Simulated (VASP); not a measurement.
# HfCo3B2 (P6/mmm) in VASP: notebook, part 2 of 2

VASP 6.6.1.

**3. Single point, r2SCAN, collinear spin, zero start**

Input file POSCAR:

```
HfCo3B2
1.0
    4.8399987200      0.0000000000      0.0000000000
   -2.4199993600      4.1915618500      0.0000000000
    0.0000000000      0.0000000000      3.0360000000
B Co Hf
2 3 1
Direct
    0.3333333300      0.6666666700      0.0000000000
    0.6666666700      0.3333333300      0.0000000000
    0.5000000000      0.0000000000      0.5000000000
    0.5000000000      0.5000000000      0.5000000000
    0.0000000000      0.5000000000      0.5000000000
    0.0000000000      0.0000000000      0.0000000000
```

Input file INCAR.step1:

```
PREC     = Accurate       # precision mode
ENCUT    = 660            # plane-wave cutoff, eV
ISMEAR   = -1             # smearing method
SIGMA    = 0.05           # smearing width, eV
LREAL    = F              # projectors in reciprocal space
LASPH    = T              # aspherical terms in the spheres
NELM     = 200            # most SCF steps
ISPIN    = 2              # spin polarisation
MAGMOM   = 0 0 0 0 0 0    # initial moments
LMAXMIX  = 4              # l up to which the mixer works
NBANDS   = 34             # bands
GGA      = PE             # functional
ALGO     = Normal         # electronic algorithm
EDIFF    = 1E-5           # SCF threshold, eV
LWAVE    = T              # write WAVECAR
LCHARG   = F              # write CHGCAR
GGA_COMPAT= F
```

Input file INCAR.step2:

```
PREC     = Accurate       # precision mode
ENCUT    = 660            # plane-wave cutoff, eV
EDIFF    = 1E-6           # SCF threshold, eV
ISMEAR   = -1             # smearing method
SIGMA    = 0.05           # smearing width, eV
LREAL    = F              # projectors in reciprocal space
LASPH    = T              # aspherical terms in the spheres
NELM     = 200            # most SCF steps
ALGO     = Normal         # electronic algorithm
ISIF     = 2              # what is computed and relaxed
LWAVE    = F              # write WAVECAR
LCHARG   = T              # write CHGCAR
ISPIN    = 2              # spin polarisation
MAGMOM   = 0 0 0 0 0 0    # initial moments
LORBIT   = 11             # projections on sites
LMAXMIX  = 4              # l up to which the mixer works
METAGGA  = R2SCAN         # meta-GGA
LMIXTAU  = T            
LELF     = T              # ELF
LVHAR    = T            
NBANDS   = 34             # bands
ISTART   = 1            
GGA_COMPAT= F
```

Input file KPOINTS:

```
regular mesh
0
Gamma
  5 5 6
```

Potentials or basis: VASP PAW PBE potentials, release 64 (B, Co, Hf_pv).

The run is started by

```bash
$ cat potpaw_PBE.64/B/POTCAR potpaw_PBE.64/Co/POTCAR potpaw_PBE.64/Hf_pv/POTCAR > POTCAR
$ cp INCAR.step1 INCAR
$ mpirun -np 1 vasp_std > vasp.out
$ cp INCAR.step2 INCAR
$ mpirun -np 1 vasp_std > vasp.out
```

OUTCAR:

```text
PREC = Accurate
   ENCUT = 660
   EDIFF = 1E-6
   ISMEAR = -1
   LREAL = F
   LASPH = T
   NELM = 200
   ISIF = 2
   ISPIN = 2
   LORBIT = 11
   METAGGA = R2SCAN
   ISTART = 1

 ion  position               nearest neighbor table
   1  0.333  0.667  0.000-   5 2.06   5 2.06   3 2.06   3 2.06   4 2.06   4 2.06   6 2.79   6 2.79
                             6 2.79
   2  0.667  0.333  0.000-   5 2.06   5 2.06   3 2.06   3 2.06   4 2.06   4 2.06   6 2.79   6 2.79
                             6 2.79
   3  0.500  0.000  0.500-   1 2.06   2 2.06   1 2.06   2 2.06   4 2.42   5 2.42   4 2.42   5 2.42
                             6 2.86   6 2.86   6 2.86   6 2.86
   4  0.500  0.500  0.500-   1 2.06   2 2.06   1 2.06   2 2.06   5 2.42   5 2.42   3 2.42   3 2.42
                             6 2.86   6 2.86   6 2.86   6 2.86
   5  0.000  0.500  0.500-   1 2.06   2 2.06   1 2.06   2 2.06   4 2.42   4 2.42   3 2.42   3 2.42
                             6 2.86   6 2.86   6 2.86   6 2.86
   6  0.000  0.000  0.000-   1 2.79   2 2.79   2 2.79   1 2.79   2 2.79   1 2.79   3 2.86   3 2.86
                             3 2.86   3 2.86   5 2.86   5 2.86   5 2.86   4 2.86   4 2.86   5 2.86

  LATTYP: Found a hexagonal cell.
 ALAT       =     4.8399987200
 C/A-ratio  =     0.6272728932

  Lattice vectors:

 A1 = (   4.8399987200,   0.0000000000,   0.0000000000)
 A2 = (  -2.4199993600,   4.1915618500,   0.0000000000)
 A3 = (   0.0000000000,   0.0000000000,   3.0360000000)

Analysis of symmetry for initial positions (statically):
=====================================================================
 Subroutine PRICEL returns:
 Original cell was already a primitive cell.

 Routine SETGRP: Setting up the symmetry group for a
 hexagonal supercell.

 Subroutine GETGRP returns: Found 24 space group operations
 (whereof 24 operations were pure point group operations)
 out of a pool of 24 trial point group operations.

The static configuration has the point symmetry D_6h.

Analysis of symmetry for dynamics (positions and initial velocities):
=====================================================================
 Subroutine PRICEL returns:
[... 190 lines left out ...]
      4      -3.3109      1.00000
      5       2.5127      1.00000
      6       2.5127      1.00000
[... 709 lines left out ...]
     32      16.4740      0.00000
     33      18.5965      0.00000
 Fermi energy:         8.9169583600

 spin component 2

 k-point     1 :       0.0000    0.0000    0.0000
  band No.  band energies     occupation
      1     -23.1307      1.00000
      2     -23.1307      1.00000
      3     -22.8363      1.00000
      4      -3.3109      1.00000
      5       2.5127      1.00000
      6       2.5127      1.00000
[... 709 lines left out ...]
     32      16.4740      0.00000
     33      18.5965      0.00000
 [bands above 33 left out]

------------------------ aborting loop because EDIFF is reached ----------------------------------------

  FORCE on cell =-STRESS in cart. coord.  units (eV):
  Direction    XX          YY          ZZ          XY          YZ          ZX
  --------------------------------------------------------------------------------------
  -------------------------------------------------------------------------------------
  Total       -2.8545685     -2.8545685     -2.1753097      0.0000000      0.0000000      0.0000000
  in kB      -74.2554206    -74.2554207    -56.5859725      0.0000000      0.0000000      0.0000000
  external PRESSURE =     -68.3656046 kB  Pullay stress =       0.0000000 kB

 VOLUME and BASIS-vectors are now :
 -----------------------------------------------------------------------------
  energy-cutoff  :      660.00
  volume of cell :       61.59
      direct lattice vectors                 reciprocal lattice vectors
     4.839998720  0.000000000  0.000000000     0.206611625  0.119287277  0.000000000
    -2.419999360  4.191561850  0.000000000     0.000000000  0.238574554  0.000000000
     0.000000000  0.000000000  3.036000000     0.000000000  0.000000000  0.329380764

 POSITION                                       TOTAL-FORCE (eV/Angst)
 -----------------------------------------------------------------------------------
     -0.00000      2.79437      0.00000        -0.000000      0.000000     -0.000000
      2.42000      1.39719      0.00000         0.000000     -0.000000      0.000000
      2.42000      0.00000      1.51800         0.000000      0.000000     -0.000000
      1.21000      2.09578      1.51800         0.000000      0.000000     -0.000000
     -1.21000      2.09578      1.51800         0.000000      0.000000     -0.000000
      0.00000      0.00000      0.00000         0.000000      0.000000     -0.000000
 -----------------------------------------------------------------------------------
    total drift:                                0.000000     -0.000000      0.000000

  FREE ENERGIE OF THE ION-ELECTRON SYSTEM (eV)
  ---------------------------------------------------
  free  energy   TOTEN  =      -102.5443587563 eV

  energy  without entropy=     -102.5277189343  energy(sigma->0) =     -102.53603885

 total charge

# of ion       s       p       d       tot
------------------------------------------
    1        0.720   1.097   0.000   1.818
    2        0.720   1.097   0.000   1.818
    3        0.534   0.738   7.452   8.724
    4        0.534   0.738   7.452   8.724
    5        0.534   0.738   7.452   8.724
    6        0.336   6.501   1.452   8.288
--------------------------------------------------
tot          3.379  10.907  23.809  38.095

 magnetization (x)

# of ion       s       p       d       tot
------------------------------------------
    1       -0.000  -0.000   0.000  -0.000
    2       -0.000  -0.000   0.000  -0.000
    3       -0.000  -0.000   0.000  -0.000
    4       -0.000  -0.000   0.000  -0.000
    5       -0.000  -0.000   0.000  -0.000
    6       -0.000  -0.000  -0.000  -0.000
--------------------------------------------------
tot         -0.000  -0.000   0.000  -0.000
```

Wall time 14 min (1 thread of Oxide Virtual Turin-like, shared host); peak memory 0.3 GiB.

What came out:

```yaml
Free_energy: -102.5444 eV
Pressure: -6.8 GPa
Net_moment: 0.00 μB per cell
Valence_electrons_inside_the_program's_atomic_spheres: B 1.82; Co 8.72; Hf 8.29
```

Caveat: the cell stands under tension; no moment was typed at the start, so none could form; the PAW data sets were made with another functional, which shifts forces and pressure a little; spin-orbit coupling is left out, which moves the levels of the heavy elements.

**4. Single point, r2SCAN, collinear spin, ferromagnetic start**

POSCAR is that of step 3.

Input file INCAR.step1:

```
PREC = Accurate
ENCUT = 660
ISMEAR = -1
SIGMA = 0.05
LREAL = F
LASPH = T
NELM = 200
ISPIN = 2
MAGMOM = 0 0 1.2 1.2 1.2 0
LMAXMIX = 4
NBANDS = 34
GGA = PE
ALGO = Normal
EDIFF = 1E-5
LWAVE = T
LCHARG = F
GGA_COMPAT = F
```

Input file INCAR.step2:

```
PREC = Accurate
ENCUT = 660
EDIFF = 1E-6
ISMEAR = -1
SIGMA = 0.05
LREAL = F
LASPH = T
NELM = 200
ALGO = Normal
ISIF = 2
LWAVE = F
LCHARG = F
ISPIN = 2
MAGMOM = 0 0 1.2 1.2 1.2 0
LORBIT = 11
LMAXMIX = 4
METAGGA = R2SCAN
LMIXTAU = T
NBANDS = 34
ISTART = 1
GGA_COMPAT = F
```

Input file KPOINTS:

```
Automatic mesh
0
Gamma
  5 5 6
```

The run is started by

```bash
$ cat potpaw_PBE.64/B/POTCAR potpaw_PBE.64/Co/POTCAR potpaw_PBE.64/Hf_pv/POTCAR > POTCAR
$ cp INCAR.step1 INCAR
$ mpirun -np 1 vasp_std > vasp.out
$ cp INCAR.step2 INCAR
$ mpirun -np 1 vasp_std > vasp.out
```

Run time: 18 min. Hardware: 1 thread of Oxide Virtual Turin-like, shared host; peak memory 0.3 GiB.

It converged, with:

```yaml
Free_energy: -102.5444 eV
Pressure: -6.8 GPa
Net_moment: 0.00 μB per cell
Valence_electrons_inside_the_program's_atomic_spheres: B 1.82; Co 8.72; Hf 8.29
```

Stress tensor (GPa, compression positive):
```
-7.36  0.00  0.00
 0.00 -7.36  0.00
 0.00  0.00 -5.58
```

Levels at points of the mesh, in eV from the Fermi level:
Spin up:
```
           k point  band 18  band 19  band 20  band 21  band 22  band 23  band 24  band 25
(0.00, 0.00, 0.00)    -1.05    -0.81    -0.81    -0.68     0.59     0.71     0.84     1.58
(0.00, 0.00, 0.50)    -1.25    -1.13    -1.03    -0.81    -0.81    -0.40    -0.40     0.60
```
Spin down:
```tsv
k point	band 18	band 19	band 20	band 21	band 22	band 23	band 24	band 25
(0.00, 0.00, 0.00)	-1.05	-0.81	-0.81	-0.68	0.59	0.71	0.84	1.58
(0.00, 0.00, 0.50)	-1.25	-1.13	-1.03	-0.81	-0.81	-0.40	-0.40	0.60
```

Caveat: the cell stands under tension; the moments typed at the start vanished in this run; the PAW data sets were made with another functional, which shifts forces and pressure a little; spin-orbit coupling is left out, which moves the levels of the heavy elements.

**5. Single point, r2SCAN, collinear spin, ferrimagnetic start**

POSCAR is that of step 4.

Input file INCAR.step1:

```
SYSTEM = HfCo3B2
PREC = Accurate
ENCUT = 660
ISMEAR = -1
SIGMA = 0.05
LREAL = .FALSE.
LASPH = .TRUE.
NELM = 200
ISPIN = 2
MAGMOM = 0 0 3 -3 3 0
LMAXMIX = 4
NBANDS = 34
GGA = PE
ALGO = Normal
EDIFF = 1E-5
LWAVE = .TRUE.
LCHARG = .FALSE.
GGA_COMPAT = .FALSE.
```

Input file INCAR.step2:

```
SYSTEM = HfCo3B2
PREC = Accurate
ENCUT = 660
EDIFF = 1E-6
ISMEAR = -1
SIGMA = 0.05
LREAL = .FALSE.
LASPH = .TRUE.
NELM = 200
ALGO = Normal
ISIF = 2
LWAVE = .FALSE.
LCHARG = .TRUE.
ISPIN = 2
MAGMOM = 0 0 3 -3 3 0
LORBIT = 11
LMAXMIX = 4
METAGGA = R2SCAN
LMIXTAU = .TRUE.
LELF = .TRUE.
LVHAR = .TRUE.
NBANDS = 34
ISTART = 1
GGA_COMPAT = .FALSE.
```

Input file KPOINTS:

```
Automatic mesh
0
G
  5 5 6
  0 0 0
```

The run is started by

```bash
$ cat potpaw_PBE.64/B/POTCAR potpaw_PBE.64/Co/POTCAR potpaw_PBE.64/Hf_pv/POTCAR > POTCAR
$ cp INCAR.step1 INCAR
$ mpirun -np 1 vasp_std > vasp.out
$ cp INCAR.step2 INCAR
$ mpirun -np 1 vasp_std > vasp.out
```

Wall time 28 min (1 thread of Oxide Virtual Turin-like, shared host); peak memory 0.36 GiB.

It converged, with:

- Free energy: -102.5444 eV
- Pressure: -6.8 GPa
- Net moment: 0.00 μB per cell
- Valence electrons inside the program's atomic spheres: B 1.82; Co 8.72; Hf 8.29

Stress tensor (GPa, compression positive):
```
-7.35  0.00  0.00
 0.00 -7.34  0.00
 0.00  0.00 -5.57
```

Levels at points of the mesh, in eV from the Fermi level:
Spin up:
| k point | band 18 | band 19 | band 20 | band 21 | band 22 | band 23 | band 24 | band 25 |
| --- | --- | --- | --- | --- | --- | --- | --- | --- |
| (0.00, 0.00, 0.00) | -1.05 | -0.81 | -0.81 | -0.68 | 0.59 | 0.71 | 0.84 | 1.58 |
| (0.00, 0.00, 0.50) | -1.25 | -1.13 | -1.03 | -0.81 | -0.81 | -0.40 | -0.40 | 0.60 |
Spin down:
```tsv
k point	band 19	band 20	band 21	band 22	band 23	band 24
(0.00, 0.00, 0.00)	-0.81	-0.81	-0.68	0.59	0.71	0.84
(0.00, 0.00, 0.50)	-1.13	-1.03	-0.81	-0.81	-0.40	-0.40
```

Caveat: the cell stands under tension; the moments typed at the start vanished in this run; the PAW data sets were made with another functional, which shifts forces and pressure a little; spin-orbit coupling is left out, which moves the levels of the heavy elements.

**6. Overview**

| spin | gap on the mesh (eV) | pressure (GPa) | moment (μB) |
| --- | --- | --- | --- |
| off | none | -6.8 | - |
| collinear, zero start | none | -6.8 | 0.00 |
| collinear, ferromagnetic start | none | -6.8 | 0.00 |

Alike in all rows: task single point; level r2SCAN; potentials or basis VASP PAW PBE potentials, release 64 (B, Co, Hf_pv); cell as given; k mesh 5 × 5 × 6; cutoff (eV) 660; smearing fermi-dirac 0.05 eV.

Caveats: the cell stands under tension; the PAW data sets were made with another functional, which shifts forces and pressure a little; spin-orbit coupling is left out, which moves the levels of the heavy elements; no moment was typed at the start, so none could form (at least some runs); the moments typed at the start vanished in this run (at least some runs).

Absolute energies hang on the potentials; compare differences alone.
